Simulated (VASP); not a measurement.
# Mn3IrN (Pm-3m) in VASP: further runs

Mn3IrN is run at these levels: PBEsol; tasks: single point.

Program: VASP 6.6.1. These are calculated values, not measurements. Logs are shortened: lines on timing, memory, paths and dates and some standing lists are left out, and cuts for length are marked.

**1. The cell of the first run**

It takes space group Pm-3m (No. 221, cubic). The conventional cell has a = 3.598 Å, b = 3.598 Å, c = 3.598 Å, α = 90.00°, β = 90.00°, γ = 90.00°. Within 2.4 Å of Mn (site symmetry 4/mmm) lie 2 N at 1.80 Å. Within 3.4 Å of Ir (site symmetry m-3m) lie 12 Mn at 2.54 Å and 8 N at 3.12 Å. Within 2.4 Å of N (site symmetry m-3m) lie 6 Mn at 1.80 Å.

**2. Single point, PBEsol (9.31 Å³/atom)**

Contents of INCAR:

```
SYSTEM = Mn3IrN
PREC     = Accurate       ! precision mode
ENCUT    = 520            ! plane-wave cutoff, eV
EDIFF    = 1E-7           ! SCF threshold, eV
ISMEAR   = 0              ! smearing method
SIGMA    = 0.1            ! smearing width, eV
LREAL    = .False.        ! projectors in reciprocal space
LASPH    = .True.         ! aspherical terms in the spheres
NELM     = 100            ! most SCF steps
ALGO     = Normal         ! electronic algorithm
ISIF     = 2              ! what is computed and relaxed
LWAVE    = .False.        ! write WAVECAR
LCHARG   = .False.        ! write CHGCAR
GGA      = PS             ! functional
NBANDS   = 34             ! bands
```

Contents of KPOINTS:

```
Automatic mesh
0
Gamma
  10 10 10
  0 0 0
```

Contents of POSCAR:

```
Mn3IrN
1.0
    3.5977991260      0.0000000000      0.0000000000
    0.0000000000      3.5977991260      0.0000000000
    0.0000000000      0.0000000000      3.5977991260
Mn Ir N
3 1 1
Direct
    0.0000000000      0.5000000000      0.5000000000
    0.5000000000      0.0000000000      0.5000000000
    0.5000000000      0.5000000000      0.0000000000
    0.0000000000      0.0000000000      0.0000000000
    0.5000000000      0.5000000000      0.5000000000
```

Potentials or basis: VASP PAW PBE potentials, release 64 (Mn_pv, Ir, N).

On the command line:

```console
cat potpaw_PBE.64/Mn_pv/POTCAR potpaw_PBE.64/Ir/POTCAR potpaw_PBE.64/N/POTCAR > POTCAR
mpirun -np 1 vasp_std > vasp.out
```

OUTCAR:

```text
SYSTEM = Mn3IrN
   PREC = Accurate
   ENCUT = 520
   EDIFF = 1E-7
   ISMEAR = 0
   LREAL = .False.
   LASPH = .True.
   NELM = 100
   ISIF = 2
   GGA = PS

 ion  position               nearest neighbor table
   1  0.000  0.500  0.500-   5 1.80   5 1.80   4 2.54   2 2.54   3 2.54   4 2.54   2 2.54   4 2.54
                             4 2.54   2 2.54   3 2.54   3 2.54   3 2.54   2 2.54
   2  0.500  0.000  0.500-   5 1.80   5 1.80   4 2.54   1 2.54   3 2.54   4 2.54   1 2.54   3 2.54
                             3 2.54   3 2.54   1 2.54   4 2.54   4 2.54   1 2.54
   3  0.500  0.500  0.000-   5 1.80   5 1.80   4 2.54   1 2.54   1 2.54   2 2.54   2 2.54   2 2.54
                             4 2.54   2 2.54   1 2.54   4 2.54   1 2.54   4 2.54
   4  0.000  0.000  0.000-   1 2.54   2 2.54   3 2.54   1 2.54   2 2.54   1 2.54   3 2.54   1 2.54
                             2 2.54   3 2.54   2 2.54   3 2.54
   5  0.500  0.500  0.500-   1 1.80   2 1.80   3 1.80   3 1.80   2 1.80   1 1.80

  LATTYP: Found a simple cubic cell.
 ALAT       =     3.5977991260

  Lattice vectors:

 A1 = (   3.5977991260,   0.0000000000,   0.0000000000)
 A2 = (   0.0000000000,   3.5977991260,   0.0000000000)
 A3 = (   0.0000000000,   0.0000000000,   3.5977991260)

Analysis of symmetry for initial positions (statically):
=====================================================================
 Subroutine PRICEL returns:
 Original cell was already a primitive cell.

 Routine SETGRP: Setting up the symmetry group for a
 simple cubic supercell.

 Subroutine GETGRP returns: Found 48 space group operations
 (whereof 48 operations were pure point group operations)
 out of a pool of 48 trial point group operations.

The static configuration has the point symmetry O_h .

Analysis of symmetry for dynamics (positions and initial velocities):
=====================================================================
 Subroutine PRICEL returns:
 Original cell was already a primitive cell.

 Routine SETGRP: Setting up the symmetry group for a
 simple cubic supercell.

 Subroutine GETGRP returns: Found 48 space group operations
 (whereof 48 operations were pure point group operations)
 out of a pool of 48 trial point group operations.

The dynamic configuration has the point symmetry O_h .

 Subroutine INISYM returns: Found 48 space group operations
 (whereof 48 operations are pure point group operations),
 and found     1 'primitive' translations

----------------------------------------------------------------------------------------

                                     Primitive cell

  volume of cell :      46.5705

  direct lattice vectors                    reciprocal lattice vectors
     3.597799126  0.000000000  0.000000000     0.277947702  0.000000000  0.000000000
     0.000000000  3.597799126  0.000000000     0.000000000  0.277947702  0.000000000
     0.000000000  0.000000000  3.597799126     0.000000000  0.000000000  0.277947702

  length of vectors
     3.597799126  3.597799126  3.597799126     0.277947702  0.277947702  0.277947702

  position of ions in fractional coordinates (direct lattice)
     0.000000000  0.500000000  0.500000000
     0.500000000  0.000000000  0.500000000
     0.500000000  0.500000000  0.000000000
     0.000000000  0.000000000  0.000000000
     0.500000000  0.500000000  0.500000000

  ion indices of the primitive-cell ions
   primitive index   ion index
                 1           1
                 2           2
                 3           3
                 4           4
                 5           5

----------------------------------------------------------------------------------------

 KPOINTS: Automatic mesh

Automatic generation of k-mesh.
 Grid dimensions read from file:
 generate k-points for:   10   10   10

 Generating k-lattice:

  Cartesian coordinates                     Fractional coordinates (reciprocal lattice)
     0.027794770  0.000000000  0.000000000     0.100000000  0.000000000  0.000000000
     0.000000000  0.027794770  0.000000000     0.000000000  0.100000000  0.000000000
     0.000000000  0.000000000  0.027794770     0.000000000  0.000000000  0.100000000

  Length of vectors
     0.027794770  0.027794770  0.027794770

  Shift w.r.t. Gamma in fractional coordinates (k-lattice)
     0.000000000  0.000000000  0.000000000

 Subroutine IBZKPT returns following result:
 ===========================================

 Found     56 irreducible k-points:

 Following reciprocal coordinates:
            Coordinates               Weight
  0.000000  0.000000  0.000000      1.000000
  0.100000  0.000000  0.000000      6.000000
  0.200000  0.000000  0.000000      6.000000
  0.300000  0.000000  0.000000      6.000000
  0.400000  0.000000  0.000000      6.000000
  0.500000  0.000000  0.000000      3.000000
[... 16 lines left out ...]
  0.200000  0.100000  0.100000     24.000000
  0.300000  0.100000  0.100000     24.000000
 [... further k-points ...]
   k-points           NKPTS =     56   k-points in BZ     NKDIM =     56   number of bands    NBANDS=     34
   number of dos      NEDOS =    301   number of ions     NIONS =      5
   total plane-waves  NPLWV =  21952
   dimension x,y,z NGX =    28 NGY =   28 NGZ =   28
   dimension x,y,z NGXF=    56 NGYF=   56 NGZF=   56
   ions per type =               3   1   1
   NGX,Y,Z   is equivalent  to a cutoff of  12.94, 12.94, 12.94 a.u.
   NGXF,Y,Z  is equivalent  to a cutoff of  25.88, 25.88, 25.88 a.u.
 SYSTEM =  Mn3IrN
   PREC   = accura    normal or accurate (medium, high low for compatibility)
   ISTART =      0    job   : 0-new  1-cont  2-samecut
   ICHARG =      2    charge: 1-file 2-atom 10-const
   ISPIN  =      1    spin polarized calculation?
   LNONCOLLINEAR =      F non collinear calculations
   LSORBIT =      F    spin-orbit coupling
   LASPH  =      T    aspherical Exc in radial PAW
   ENCUT  =  520.0 eV  38.22 Ry    6.18 a.u.   6.69  6.69  6.69*2*pi/ulx,y,z
   NELM   =    100;   NELMIN=  2; NELMDL= -5     # of ELM steps
   EDIFF  = 0.1E-06   stopping-criterion for ELM
   LREAL  =      F    real-space projection
   EDIFFG = 0.1E-05   stopping-criterion for IOM
   NSW    =      0    number of steps for IOM
   IBRION =     -1    ionic relax: 0-MD 1-quasi-New 2-CG
   NFREE  =      0    steps in history (QN), initial steepest desc. (CG)
   ISIF   =      2    stress and relaxation
   ISYM   =      2    0-nonsym 1-usesym 2-fastsym
   POTIM  = 0.5000    time-step for ionic-motion
   TEBEG  =    0.0;   TEEND  =   0.0 temperature during run
   PSTRESS=    0.0 pullay stress
   NELECT =      53.0000    total number of electrons
   NUPDOWN=      -1.0000    fix difference up-down
   EMIN   =  10.00;   EMAX   =-10.00  energy-range for DOS
   EFERMI =   0.00;   METHOD = LEGACY
   ISMEAR =     0;   SIGMA  =   0.10  broadening in eV -4-tet -1-fermi 0-gaus
   EFERMI_NEDOS =   21; number of points for ismear=-14 and -15
   IALGO  =     38    algorithm
   IMIX   =      4    mixing-type and parameters
     AMIX     =   0.40;   BMIX     =  1.00
     AMIX_MAG =   1.60;   BMIX_MAG =  1.00
  volume/ion in A,a.u.               =       9.31        62.85
  Fermi-wavevector in a.u.,A,eV,Ry     =   1.709214  3.229947 39.748249  2.921414
  Thomas-Fermi vector in A             =   2.787739
   LORBIT       =      0    0 simple, 1 ext, 2 COOP (PROOUT), +10 PAW based schemes
   GGA     = PS    functional components
   LHFCALC =     F    Hartree Fock is set to
   AEXX    =    0.0000 exact exchange contribution
   IVDW    =     0    specifies the selected vdW correction
   LEPSILON=     F    determine dielectric tensor
   LRPA    =     F    only Hartree local field effects (RPA)
 non-spin polarized calculation
 Gauss-broadening in eV      SIGMA  =   0.10
  energy-cutoff  :      520.00
  volume of cell :       46.57
 maximum number of plane-waves:      1269
 NGX is ok and might be reduce to    28
   NGX = 13   NGY = 13   NGZ = 13

 number of electron      52.9999970 magnetization

 Free energy of the ion-electron system (eV)
  ---------------------------------------------------
  ext. energy  EPLUGINS =         0.00000000
  ---------------------------------------------------
  free energy    TOTEN  =       -48.27273431 eV

  energy without entropy =      -48.24179489  energy(sigma->0) =      -48.25726460

 E-fermi :  12.1218     XC(G=0): -14.7707

 val. band max:       12.1040950405   @ k =   0.5000   0.0000   0.0000
 cond. band min:      12.1259643491   @ k =   0.5000   0.4000   0.1000
 fundamental gap:      0.0218693086
 Fermi energy:        12.1217703651

 k-point     1 :       0.0000    0.0000    0.0000
  band No.  band energies     occupation
      1     -36.7510      2.00000
      2     -36.7510      2.00000
      3     -36.7510      2.00000
      4     -36.0627      2.00000
      5     -36.0627      2.00000
      6     -36.0627      2.00000
[... 26 lines left out ...]
     33      14.1058      0.00000
     34      16.8693      0.00000

 k-point     2 :       0.1000    0.0000    0.0000
  band No.  band energies     occupation
      1     -36.7477      2.00000
      2     -36.7477      2.00000
      3     -36.7458      2.00000
      4     -36.0648      2.00000
      5     -36.0648      2.00000
      6     -36.0635      2.00000
[... 26 lines left out ...]
     33      14.1049      0.00000
     34      16.8313      0.00000

 k-point     3 :       0.2000    0.0000    0.0000
  band No.  band energies     occupation
      1     -36.7385      2.00000
      2     -36.7385      2.00000
      3     -36.7312      2.00000
      4     -36.0826      2.00000
      5     -36.0723      2.00000
      6     -36.0723      2.00000
[... 26 lines left out ...]
     33      14.1025      0.00000
     34      16.6879      0.00000
[... 704 lines left out ...]
 k-point    23 :       0.2000    0.1000    0.1000
  band No.  band energies     occupation
      1     -36.7993      2.00000
      2     -36.7092      2.00000
      3     -36.6797      2.00000
      4     -36.1160      2.00000
      5     -36.1032      2.00000
      6     -36.0835      2.00000
[... 26 lines left out ...]
     33      13.8397      0.00000
     34      16.8366      0.00000

 k-point    24 :       0.3000    0.1000    0.1000
  band No.  band energies     occupation
      1     -36.8083      2.00000
      2     -36.6979      2.00000
      3     -36.6425      2.00000
      4     -36.1487      2.00000
      5     -36.1230      2.00000
      6     -36.0840      2.00000
[... 26 lines left out ...]
     33      13.7496      0.00000
     34      16.7872      0.00000

 [... further k-points ...]

------------------------ aborting loop because EDIFF is reached ----------------------------------------

  FORCE on cell =-STRESS in cart. coord.  units (eV):
  Direction    XX          YY          ZZ          XY          YZ          ZX
  --------------------------------------------------------------------------------------
  -------------------------------------------------------------------------------------
  Total       11.8251637     11.8251637     11.8251637      0.0000000     -0.0000000      0.0000000
  in kB      406.8244153    406.8244153    406.8244153      0.0000000     -0.0000000      0.0000000
  external PRESSURE =     406.8244153 kB  Pullay stress =       0.0000000 kB

 VOLUME and BASIS-vectors are now :
 -----------------------------------------------------------------------------
  energy-cutoff  :      520.00
  volume of cell :       46.57
      direct lattice vectors                 reciprocal lattice vectors
     3.597799126  0.000000000  0.000000000     0.277947702  0.000000000  0.000000000
     0.000000000  3.597799126  0.000000000     0.000000000  0.277947702  0.000000000
     0.000000000  0.000000000  3.597799126     0.000000000  0.000000000  0.277947702

 POSITION                                       TOTAL-FORCE (eV/Angst)
 -----------------------------------------------------------------------------------
      0.00000      1.79890      1.79890         0.000000      0.000000      0.000000
      1.79890      0.00000      1.79890         0.000000      0.000000      0.000000
      1.79890      1.79890      0.00000         0.000000      0.000000      0.000000
      0.00000      0.00000      0.00000         0.000000      0.000000      0.000000
      1.79890      1.79890      1.79890         0.000000      0.000000      0.000000
 -----------------------------------------------------------------------------------
    total drift:                                0.000000      0.000000      0.000000

  FREE ENERGIE OF THE ION-ELECTRON SYSTEM (eV)
  ---------------------------------------------------
  free  energy   TOTEN  =       -48.2727343097 eV

  energy  without entropy=      -48.2417948887  energy(sigma->0) =      -48.25726460
```

It took 48 s on 1 thread of Intel Xeon 6975P-C (Granite Rapids), shared host; peak memory 0.21 GiB.

Results:

| Property | Result |
| --- | --- |
| Free energy | -48.2727 eV |
| Pressure | 40.7 GPa |
| Band gap on the k mesh | zero (an odd number of electrons rules out a gap without spin polarisation) |

Caveat: the cell stands under pressure; the PAW data sets were made with another functional, which shifts forces and pressure a little; spin-orbit coupling is left out, which moves the levels of the heavy elements; the run has no spin polarisation. Spin polarisation is off, so any magnetic state and its effect on volume and gap are missing.

**3. Single point, PBEsol (9.62 Å³/atom)**

This run uses another cell than the first one, of 9.62 Å³/atom.

Contents of INCAR:

```
SYSTEM = Mn3IrN
  PREC = Accurate
  ENCUT = 520
  EDIFF = 1E-6
  ISMEAR = 0
  SIGMA = 0.1
  LREAL = .False.
  LASPH = .True.
  NELM = 60
  ALGO = Normal
  ISIF = 2
  LWAVE = .False.
  LCHARG = .False.
  GGA = PS
  NBANDS = 34
```

KPOINTS is that of step 2.

POSCAR: that of step 2 with these lines changed.

```diff
@@ -2,5 +2,5 @@
 1.0
-    3.5977991260      0.0000000000      0.0000000000
-    0.0000000000      3.5977991260      0.0000000000
-    0.0000000000      0.0000000000      3.5977991260
+    3.6369087023      0.0000000000      0.0000000000
+    0.0000000000      3.6369087023      0.0000000000
+    0.0000000000      0.0000000000      3.6369087023
 Mn Ir N
```

Potentials or basis: VASP PAW PBE potentials, release 64 (Mn_pv, Ir, N).

On the command line:

```console
cat potpaw_PBE.64/Mn_pv/POTCAR potpaw_PBE.64/Ir/POTCAR potpaw_PBE.64/N/POTCAR > POTCAR
mpirun -np 1 vasp_std > vasp.out
```

OUTCAR:

```text
SYSTEM = Mn3IrN
   PREC = Accurate
   ENCUT = 520
   EDIFF = 1E-6
   ISMEAR = 0
   LREAL = .False.
   LASPH = .True.
   NELM = 60
   ISIF = 2
   GGA = PS

 ion  position               nearest neighbor table
   1  0.000  0.500  0.500-   5 1.82   5 1.82   4 2.57   2 2.57   3 2.57   4 2.57   2 2.57   4 2.57
                             4 2.57   2 2.57   3 2.57   3 2.57   3 2.57   2 2.57
   2  0.500  0.000  0.500-   5 1.82   5 1.82   4 2.57   1 2.57   3 2.57   4 2.57   1 2.57   3 2.57
                             3 2.57   3 2.57   1 2.57   4 2.57   4 2.57   1 2.57
   3  0.500  0.500  0.000-   5 1.82   5 1.82   4 2.57   1 2.57   1 2.57   2 2.57   2 2.57   2 2.57
[... 1098 lines left out ...]
  Total        7.5293515      7.5293515      7.5293515     -0.0000000     -0.0000000     -0.0000000
  in kB      250.7673300    250.7673300    250.7673300     -0.0000000     -0.0000000     -0.0000000
  external PRESSURE =     250.7673300 kB  Pullay stress =       0.0000000 kB

 VOLUME and BASIS-vectors are now :
 -----------------------------------------------------------------------------
  energy-cutoff  :      520.00
  volume of cell :       48.11
      direct lattice vectors                 reciprocal lattice vectors
     3.636908702  0.000000000  0.000000000     0.274958786  0.000000000  0.000000000
     0.000000000  3.636908702  0.000000000     0.000000000  0.274958786  0.000000000
     0.000000000  0.000000000  3.636908702     0.000000000  0.000000000  0.274958786

 POSITION                                       TOTAL-FORCE (eV/Angst)
 -----------------------------------------------------------------------------------
      0.00000      1.81845      1.81845         0.000000      0.000000      0.000000
      1.81845      0.00000      1.81845         0.000000      0.000000      0.000000
      1.81845      1.81845      0.00000         0.000000      0.000000      0.000000
      0.00000      0.00000      0.00000         0.000000      0.000000      0.000000
      1.81845      1.81845      1.81845         0.000000      0.000000      0.000000
 -----------------------------------------------------------------------------------
    total drift:                                0.000000      0.000000      0.000000

  FREE ENERGIE OF THE ION-ELECTRON SYSTEM (eV)
  ---------------------------------------------------
  free  energy   TOTEN  =       -48.5867274962 eV

  energy  without entropy=      -48.5545639205  energy(sigma->0) =      -48.57064571
```

OSZICAR:

```text
N       E                     dE             d eps       ncg     rms          rms(c)
DAV:   1     0.656904338461E+03    0.65690E+03   -0.28987E+04  3984   0.204E+03
DAV:   2     0.556746194280E+01   -0.65134E+03   -0.62777E+03  3816   0.580E+02
DAV:   3    -0.547842606012E+02   -0.60352E+02   -0.57611E+02  4312   0.181E+02
DAV:   4    -0.577355214226E+02   -0.29513E+01   -0.29078E+01  4350   0.385E+01
DAV:   5    -0.578035713966E+02   -0.68050E-01   -0.67938E-01  4372   0.619E+00    0.439E+01
DAV:   6    -0.570721045252E+02    0.73147E+00   -0.99455E+01  4522   0.945E+01    0.342E+01
DAV:   7    -0.514039194118E+02    0.56682E+01   -0.14239E+02  4702   0.696E+01    0.165E+01
DAV:   8    -0.489867003234E+02    0.24172E+01   -0.53007E+00  4936   0.223E+01    0.714E+00
DAV:   9    -0.485992843738E+02    0.38742E+00   -0.13775E+00  4780   0.987E+00    0.232E+00
DAV:  10    -0.485889258092E+02    0.10359E-01   -0.98822E-02  4796   0.227E+00    0.684E-01
DAV:  11    -0.485869013531E+02    0.20245E-02   -0.87445E-03  4634   0.780E-01    0.232E-01
DAV:  12    -0.485867416524E+02    0.15970E-03   -0.19817E-03  4404   0.278E-01    0.108E-01
DAV:  13    -0.485867431516E+02   -0.14993E-05   -0.18312E-04  4152   0.113E-01    0.346E-02
DAV:  14    -0.485867332489E+02    0.99027E-05   -0.10102E-04  5474   0.962E-02    0.172E-02
DAV:  15    -0.485867284615E+02    0.47874E-05   -0.10595E-05  4322   0.301E-02    0.947E-03
DAV:  16    -0.485867274962E+02    0.96536E-06   -0.49108E-06  4168   0.151E-02
   1 F= -.48586727E+02 E0= -.48570646E+02  d E =-.321636E-01
```

stdout:

```text
POSCAR found type information on POSCAR MnIrN
 POSCAR found :  3 types and       5 ions
 scaLAPACK will be used
 -----------------------------------------------------------------------------
|                                                                             |
|                                                                             |
|     You enforced a specific xc type in the INCAR file but a different       |
|     I HOPE YOU KNOW WHAT YOU ARE DOING!                                     |
|                                                                             |
 -----------------------------------------------------------------------------

 LDA part: xc-table for (Slater+PW92), standard interpolation
 POSCAR, INCAR and KPOINTS ok, starting setup
 FFT: planning ... GRIDC
 FFT: planning ... GRID_SOFT
 FFT: planning ... GRID
 WAVECAR not read
 entering main loop
```

Run time: 46 s. Hardware: 1 thread of Intel Xeon 6975P-C (Granite Rapids), shared host; peak memory 0.21 GiB.

Results:

| Quantity | Value |
| --- | --- |
| Free energy | -48.5867 eV |
| Pressure | 25.1 GPa |
| Band gap on the k mesh | zero (an odd number of electrons rules out a gap without spin polarisation) |

Caveat: the cell stands under pressure; the PAW data sets were made with another functional, which shifts forces and pressure a little; spin-orbit coupling is left out, which moves the levels of the heavy elements; the run has no spin polarisation.

(Continued in part 2 of 2.)

The gap in the log of VASP goes by the Fermi energy; the results here count the filled bands.